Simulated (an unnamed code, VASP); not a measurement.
# Cross-check of NiSb (Breithauptite) between VASP and the unnamed code, part 2 of 2

Wanted: the spread between two codes on one cell, functional and k mesh.

VASP 6.6.1 and the unnamed code.

So far. Step 3 (unnamed code: single point, PBE): The run ends at a pressure of 3.76 GPa.

The database entry behind the starting cell differs from later determinations by our own check (c about 0.3 % short), so it need not match the best structure at ambient conditions.

### Step 5. The unnamed code: single point, RPBE

Level of this step: the unnamed code beside VASP: Kohn-Sham DFT, plane waves, RPBE (unnamed code).

With cell and atoms fixed, the geometry can't cause a difference; cores, projectors, grids and the points listed under the comparison can.

The cell is taken from a series of VASP runs on this material, whose earlier steps may have relaxed, scaled or displaced it; both programs get it as it stands.

input.yaml

```yaml
crystal:
  lattice:
    - [3.928, 0.0, 0.0]
    - [-1.964, 3.4017477861, 0.0]
    - [0.0, 0.0, 5.12]
  atoms:
    - { symbol: Sb, position: [0.665317, 0.335262, 0.753685] }
    - { symbol: Sb, position: [0.339528, 0.666914, 0.244929] }
    - { symbol: Ni, position: [0.001672, 0.014619, 0.502602], spin: 1.0 }
    - { symbol: Ni, position: [-0.002764, -0.003411, -0.004813], spin: 1.0 }
hamiltonian:
  xc: rpbe
  pseudopotentials: { kind: paw }
magnetization:
  spin_polarized: true
kpoints:
  mp_grid: { grid: [6, 6, 4] }
scf:
  occupations: { method: fermi_dirac, width: 0.1 }
  n_extra_bands: 5
output:
  forces: true
  stress: true
  eigenvalues: true
```

Launch:

```console
dft run input.yaml --threads 2 --pin off --max-ram 4608MiB --backend cpu --events-out ev --progress --plain --runs-dir out
```

Numbers of over 12 decimals in the logs are rounded to 6 here.

The log of the run:

```text
[...]
Crystal: 4 atoms, lattice volume = 68.414 Å³
Basis set: ecut = 420 eV, 1385 PW (Γ), exchange–correlation on 54×54×72 points (8 copies of the dense FFT grid, shifted against one another)
Bands: 38, of which v1, the nominal top of the filled ones, is band 33 counted from 1 (32 counted from 0)
Symmetry: 1 space group operations
[...]
k-point 1 ↑: bands = [... 29 lower, 13.7763, 15.1679, 16.5672, 16.6841, 17.8195, 17.9006, 18.0284, 19.1963, ... 1 higher]
  k-point 2 ↑: bands = [... 29 lower, 13.3896, 15.6590, 15.7794, 17.4811, 17.5172, 17.5314, 17.5415, 20.6161, ... 1 higher]
  k-point 75 ↓: bands = [... 29 lower, 13.5529, 13.5728, 13.6914, 15.5329, 15.7269, 17.1209, 17.2017, 20.5962, ... 1 higher]
[key lines of the parts left out:]
SCF converged after 15 iterations
Magnetization: -0.0000 μB (33.0000 up, 33.0000 down)
Free energy (F): -24676.702091 eV
Fermi energy:    15.484034 eV
P = ⅓ Tr σ = 7.1565 GPa (71.565 kbar)
```

Elapsed: 51 s, on 2 threads of Arm Neoverse N1, shared host; peak memory 0.54 GiB; 1.7 min of CPU time.

The run ends at a pressure of 7.16 GPa, with forces up to 0.39 eV/Å.

### Step 6. VASP: single point, RPBE

The same cell, functional, mesh and smearing now go to VASP, with its own data sets and cutoff.

INCAR

```
SYSTEM = NiSb
PREC = Accurate
ENCUT = 400
EDIFF = 1E-06
NELM = 100
ISMEAR = -1
SIGMA = 0.1
LREAL = .FALSE.
ALGO = Normal
GGA = RP
ISPIN = 2
MAGMOM = 0 0 1 1
LMAXMIX = 4
LORBIT = 11
LWAVE = .FALSE.
LCHARG = .FALSE.
KPAR = 2
ISIF = 2
```

POSCAR

```
NiSb
1.0
    3.9280000000      0.0000000000      0.0000000000
   -1.9640000000      3.4017477861      0.0000000000
    0.0000000000      0.0000000000      5.1200000000
Sb Ni
2 2
Direct
    0.6653170000      0.3352620000      0.7536850000
    0.3395280000      0.6669140000      0.2449290000
    0.0016720000      0.0146190000      0.5026020000
   -0.0027640000     -0.0034110000     -0.0048130000
```

KPOINTS

```
Automatic mesh
0
Gamma
6 6 4
0 0 0
```

The projector-augmented-wave data sets are Sb and Ni (PBE family, release 64).

Launch:

```console
mpirun -np 2 vasp_std
```

The log of the run:

```text
[banner, memory and clock lines left out]
running    2 mpi-ranks, on    1 nodes
[...]
|                                                                             |
|               ----> ADVICE to this user running VASP <----                  |
|                                                                             |
|     You enforced a specific xc type in the INCAR file but a different       |
|     [... a line on the potential file left out ...]
|     I HOPE YOU KNOW WHAT YOU ARE DOING!                                     |
|                                                                             |

 LDA part: xc-table for (Slater+PW92), standard interpolation
 POSCAR, INCAR and KPOINTS ok, starting setup
[...]
entering main loop
       N       E                     dE             d eps       ncg     rms          rms(c)
DAV:   1     0.155989329981E+03    0.15599E+03   -0.10397E+04  6088   0.124E+03
DAV:   2    -0.115932249318E+02   -0.16758E+03   -0.16191E+03  6220   0.287E+02
DAV:   3    -0.192921646728E+02   -0.76989E+01   -0.74699E+01  6980   0.757E+01
DAV:   4    -0.194732614248E+02   -0.18110E+00   -0.18064E+00  6808   0.113E+01
[...]
DAV:  13    -0.183729886032E+02    0.15682E-03   -0.74581E-04  6820   0.505E-01    0.487E-02
DAV:  14    -0.183730119838E+02   -0.23381E-04   -0.10460E-04  8684   0.140E-01    0.209E-02
DAV:  15    -0.183730128297E+02   -0.84588E-06   -0.78684E-06  6692   0.442E-02
   1 F= -.18373013E+02 E0= -.18333731E+02  d E =-.785631E-01  mag=     0.0000
```

Parts of OUTCAR (step 6):

```text
  Total        2.8944690      2.9794620      2.9187276      0.2005783     -0.0020189     -0.0539832
  in kB       67.7853636     69.7758088     68.3534754      4.6973294     -0.0472814     -1.2642276
  external PRESSURE =      68.6382159 kB  Pullay stress =       0.0000000 kB

 POSITION                                       TOTAL-FORCE (eV/Angst)
 -----------------------------------------------------------------------------------
      1.95491      1.14048      3.85887         0.003139      0.062622     -0.223359
      0.02385      2.26867      1.25404        -0.264031      0.114692      0.194856
     -0.02214      0.04973      2.57332         0.155319     -0.219582     -0.275591
      1.95984      3.39014      5.09536         0.105574      0.042269      0.304094
 -----------------------------------------------------------------------------------
    total drift:                               -0.000278      0.000374      0.000221

  FREE ENERGIE OF THE ION-ELECTRON SYSTEM (eV)
  ---------------------------------------------------
  free  energy   TOTEN  =       -18.3730128297 eV

  energy  without entropy=      -18.2944497764  energy(sigma->0) =      -18.33373130

 magnetization (x)
# of ion       s       p       d       tot
------------------------------------------
    1        0.000  -0.000  -0.000   0.000
    2        0.000  -0.000  -0.000   0.000
    3        0.000   0.000   0.000   0.000
    4        0.000   0.000   0.000   0.000
--------------------------------------------------
tot          0.000   0.000   0.000   0.000

[... 1 part as in an earlier step ...]

[... 2 further parts left out ...]
[key lines of the parts left out:]
E-fermi :  10.2234
```

The run ends at a pressure of 6.86 GPa, with forces up to 0.39 eV/Å.

### Step 7. Differences

What differs besides the data sets and the points named for the pairs above, as far as they apply: the unnamed code makes its cores anew for this functional, VASP keeps those of its PBE data sets. Total energies have different zeros and are not compared.

Compared:

```csv
quantity,unnamed code,VASP,difference
pressure (GPa),7.16,6.86,+0.29
pressure without the unnamed code's Pulay correction (GPa),7.08,6.86,+0.22
```

Forces (eV/Å; atoms numbered as in POSCAR):

```csv
atom,"unnamed code x, y, z","VASP x, y, z"
Sb1,"0.003, 0.063, -0.225","0.003, 0.063, -0.223"
Sb2,"-0.266, 0.115, 0.197","-0.264, 0.115, 0.195"
Ni3,"0.156, -0.221, -0.276","0.155, -0.220, -0.276"
Ni4,"0.106, 0.042, 0.305","0.106, 0.042, 0.304"
```

The forces differ by 1.2 meV/Å r.m.s., which is 0.6 % of the r.m.s. force of 0.19 eV/Å (both taken over all components). The unnamed code's pressure holds a Pulay correction of 0.07 GPa; VASP's holds none.

### Step 8. VASP: single point, PBE, spin-orbit coupling

With cell and atoms fixed, the geometry can't cause a difference; cores, projectors, grids and the points listed under the comparison can.

run.py

```python
import numpy as np
from ase.calculators.vasp import Vasp
from ase import Atoms
from ase.dft.bandgap import bandgap

atoms = Atoms(['Sb', 'Sb', 'Ni', 'Ni'],
              cell=[[3.928, 0.0, 0.0], [-1.964, 3.40174779, 0.0], [0.0, 0.0, 5.12]],
              scaled_positions=[[0.66666667, 0.33333333, 0.75], [0.33333333, 0.66666667, 0.25], [0.0, 0.0, 0.5], [0.0, 0.0, 0.0]],
              pbc=True)

calc = Vasp(
    xc='pbe',
    pp='PBE',
    prec='Accurate',
    encut=480,
    ediff=1e-06,
    nelm=100,
    ismear=0,
    sigma=0.05,
    lreal=False,
    algo='Normal',
    lnoncollinear=True,
    nbands=54,
    gga_compat=False,
    lasph=True,
    lsorbit=True,
    lorbmom=True,
    isym=-1,
    lmaxmix=4,
    lorbit=11,
    lwave=False,
    lcharg=False,
    kpar=2,
    isif=2,
    pp_version='64',
    setups={'Sb': '', 'Ni': '_pv'},
    kpts=(5, 5, 3),
    gamma=True,
    txt='vasp.out',
    custom={'MAGMOM': '0 0 0 0 0 0 0.577 0.577 0.577 -0.577 -0.577 -0.577'},
)
atoms.calc = calc

print("energy (eV):", round(atoms.get_potential_energy(), 6))
print("Fermi level (eV):", round(calc.get_fermi_level(), 4))
print("forces (eV/A):")
print(np.round(atoms.get_forces(), 4))
print("stress (GPa, Voigt, tension positive):", np.round(atoms.get_stress() * 160.21766, 3))
gap, p1, p2 = bandgap(calc, direct=False)
print("gap on the mesh (eV):", round(gap, 4))
```

PAW data sets: Sb and Ni_pv (PBE family, release 64).

Launch:

```console
export ASE_VASP_COMMAND="mpirun -np 2 vasp_ncl"
python run.py
```

The log of the run:

```text
energy (eV): -20.491833
Fermi level (eV): 9.592
forces (eV/A):
[[-0.  0. -0.]
 [ 0. -0.  0.]
 [-0. -0. -0.]
 [ 0.  0.  0.]]
stress (GPa, Voigt, tension positive): [-3.646 -3.645 -1.994 -0.    -0.     0.   ]
gap on the mesh (eV): 0.0
```

The INCAR that ASE wrote:

```
ENCUT = 480.000000
SIGMA = 0.050000
EDIFF = 1.00e-06
ALGO = Normal
GGA = PE
PREC = Accurate
ISIF = 2
ISMEAR = 0
ISYM = -1
KPAR = 2
LMAXMIX = 4
LORBIT = 11
NBANDS = 54
NELM = 100
LASPH = .TRUE.
LCHARG = .FALSE.
LWAVE = .FALSE.
LSORBIT = .TRUE.
LNONCOLLINEAR = .TRUE.
GGA_COMPAT = .FALSE.
LORBMOM = .TRUE.
LREAL = .FALSE.
MAGMOM = 0 0 0 0 0 0 0.577 0.577 0.577 -0.577 -0.577 -0.577  # <Custom ASE key>
```

From OUTCAR (step 8):

```text
  Total        1.5566895      1.5565235      0.8513983     -0.0001093      0.0000154      0.0000362
  in kB       36.4560013     36.4521123     19.9388369     -0.0025599      0.0003605      0.0008489
  external PRESSURE =      30.9489835 kB  Pullay stress =       0.0000000 kB

 POSITION                                       TOTAL-FORCE (eV/Angst)
 -----------------------------------------------------------------------------------
      1.96400      1.13392      3.84000        -0.000001      0.000000     -0.000040
     -0.00000      2.26783      1.28000         0.000002     -0.000001      0.000039
      0.00000      0.00000      2.56000        -0.000001     -0.000001     -0.000001
      0.00000      0.00000      0.00000         0.000000      0.000002      0.000002
 -----------------------------------------------------------------------------------
    total drift:                               -0.000002      0.000002      0.000002

  FREE ENERGIE OF THE ION-ELECTRON SYSTEM (eV)
  ---------------------------------------------------
  free  energy   TOTEN  =       -20.4920783747 eV

  energy  without entropy=      -20.4915881786  energy(sigma->0) =      -20.49183328

 magnetization (x)
# of ion       s       p       d       tot
------------------------------------------
    1       -0.000  -0.000  -0.000  -0.000
    2       -0.000  -0.000  -0.000  -0.000
    3        0.000   0.000   0.000   0.000
    4       -0.000  -0.000  -0.000  -0.000
--------------------------------------------------
tot         -0.000  -0.000   0.000   0.000

 magnetization (y)
# of ion       s       p       d       tot
------------------------------------------
    1       -0.000  -0.000  -0.000  -0.000
    2        0.000  -0.000  -0.000  -0.000
    3        0.000   0.000   0.000   0.000
    4       -0.000  -0.000   0.000  -0.000
--------------------------------------------------
tot         -0.000  -0.000   0.000   0.000

 magnetization (z)
# of ion       s       p       d       tot
------------------------------------------
    1       -0.000  -0.000  -0.000  -0.000
    2       -0.000  -0.000  -0.000  -0.000
    3        0.000   0.000   0.000   0.000
    4       -0.000  -0.000   0.000  -0.000
--------------------------------------------------
tot         -0.000  -0.000   0.000   0.000

[... 3 further parts left out ...]
[key lines of the parts left out:]
E-fermi :   9.5920
```

The magnetic state follows from one typed start and may not be the lowest. At this level the cell is under a pressure of 3.1 GPa, so at these settings it is away from equilibrium.

### Step 9. The unnamed code: single point, PBE, spin-orbit coupling

The same cell, functional, mesh and smearing now go to the unnamed code, which takes its cutoff from its data sets.

input.yaml

```yaml
crystal:
  lattice:
    - [3.928, 0.0, 0.0]
    - [-1.964, 3.40174779, 0.0]
    - [0.0, 0.0, 5.12]
  atoms:
    - { symbol: Sb, position: [0.66666667, 0.33333333, 0.75] }
    - { symbol: Sb, position: [0.33333333, 0.66666667, 0.25] }
    - { symbol: Ni, position: [0.0, 0.0, 0.5], spin: 0.999, spin_axis: [0.577, 0.577, 0.577] }
    - { symbol: Ni, position: [0.0, 0.0, 0.0], spin: 0.999, spin_axis: [-0.577, -0.577, -0.577] }
hamiltonian:
  xc: pbe
  pseudopotentials: { kind: paw_fr }
magnetization:
  noncollinear: true
  spin_orbit: true
kpoints:
  mp_grid: { grid: [5, 5, 3] }
scf:
  occupations: { method: gaussian, width: 0.05 }
  n_extra_bands: 10
output:
  forces: true
  stress: true
  eigenvalues: true
```

Launch:

```console
dft run input.yaml --threads 2 --pin off --max-ram 4608MiB --backend cpu --events-out ev --progress --plain --runs-dir out
```

The log of the run:

```text
[...]
k-point 1: bands = [... 62 lower, 16.4569, 16.4569, 17.0362, 17.0362, 17.1932, 17.1932, 17.5435, 17.5435, ... 6 higher]
  k-point 2: bands = [... 62 lower, 14.6960, 14.6960, 15.1076, 15.1076, 16.5268, 16.5268, 18.3128, 18.3128, ... 6 higher]
  k-point 37: bands = [... 62 lower, 14.3907, 14.3907, 14.5290, 14.5290, 15.1408, 15.1408, 16.6851, 16.6851, ... 6 higher]
[key lines of the parts left out:]
SCF converged after 18 iterations
Magnetization: |M| = 0.0000 μB,  M = (+0.0000, +0.0000, +0.0000) μB
Free energy (F): -24654.864634 eV
Fermi energy:    15.320703 eV
P = ⅓ Tr σ = 3.9093 GPa (39.093 kbar)
```

Wall time 1.8 min (2 threads); peak memory 0.84 GiB.

The run ends at a pressure of 3.91 GPa.

### Step 10. Comparison

What differs besides the data sets and the points named for the pairs above, as far as they apply: spin-orbit coupling enters by fully relativistic files in the unnamed code and inside the spheres in VASP; non-collinear GGA is multicollinear in the unnamed code and locally collinear in VASP; the data sets hold 66 valence electrons in the unnamed code (fully relativistic PAW (standard-fr) files) and 42 in VASP; the cutoff is 420 eV in the unnamed code and 480 eV in VASP. Total energies have different zeros and are not compared.

Compared:

```csv
quantity,unnamed code,VASP,difference
pressure (GPa),3.91,3.09,+0.81
pressure without the unnamed code's Pulay correction (GPa),3.84,3.09,+0.75
```

The unnamed code's pressure holds a Pulay correction of 0.07 GPa; VASP's holds none.

### Step 11. What came out

```json
{"difference in pressure (single point, PBE)": "0.28 GPa", "r.m.s. force difference (single point, RPBE)": "1.2 meV/Å", "difference in pressure (single point, PBE, spin-orbit coupling)": "0.81 GPa"}
```

The difference in pressure is 0.81 GPa (single point, PBE, spin-orbit coupling), within the 1 GPa picked in this series as the mark of a large difference. VASP's data sets differ among the pairs, so a change from pair to pair isn't the functional's or the coupling's alone. How closely two codes agree says nothing of how well the functional describes the real material.

[Lines on the potential files, build, host, timing and source positions are cut from VASP's logs without a mark.]

[Logs are printed without paths, hosts, clocks, repeated set-up lines and the standing remarks that a program may print on its own settings, such as how far it seeks lower states.]

[Hosts, paths, dates, database ids (printed as entryN), source tags and the programs' standing remarks are cut or masked in the printed files.]
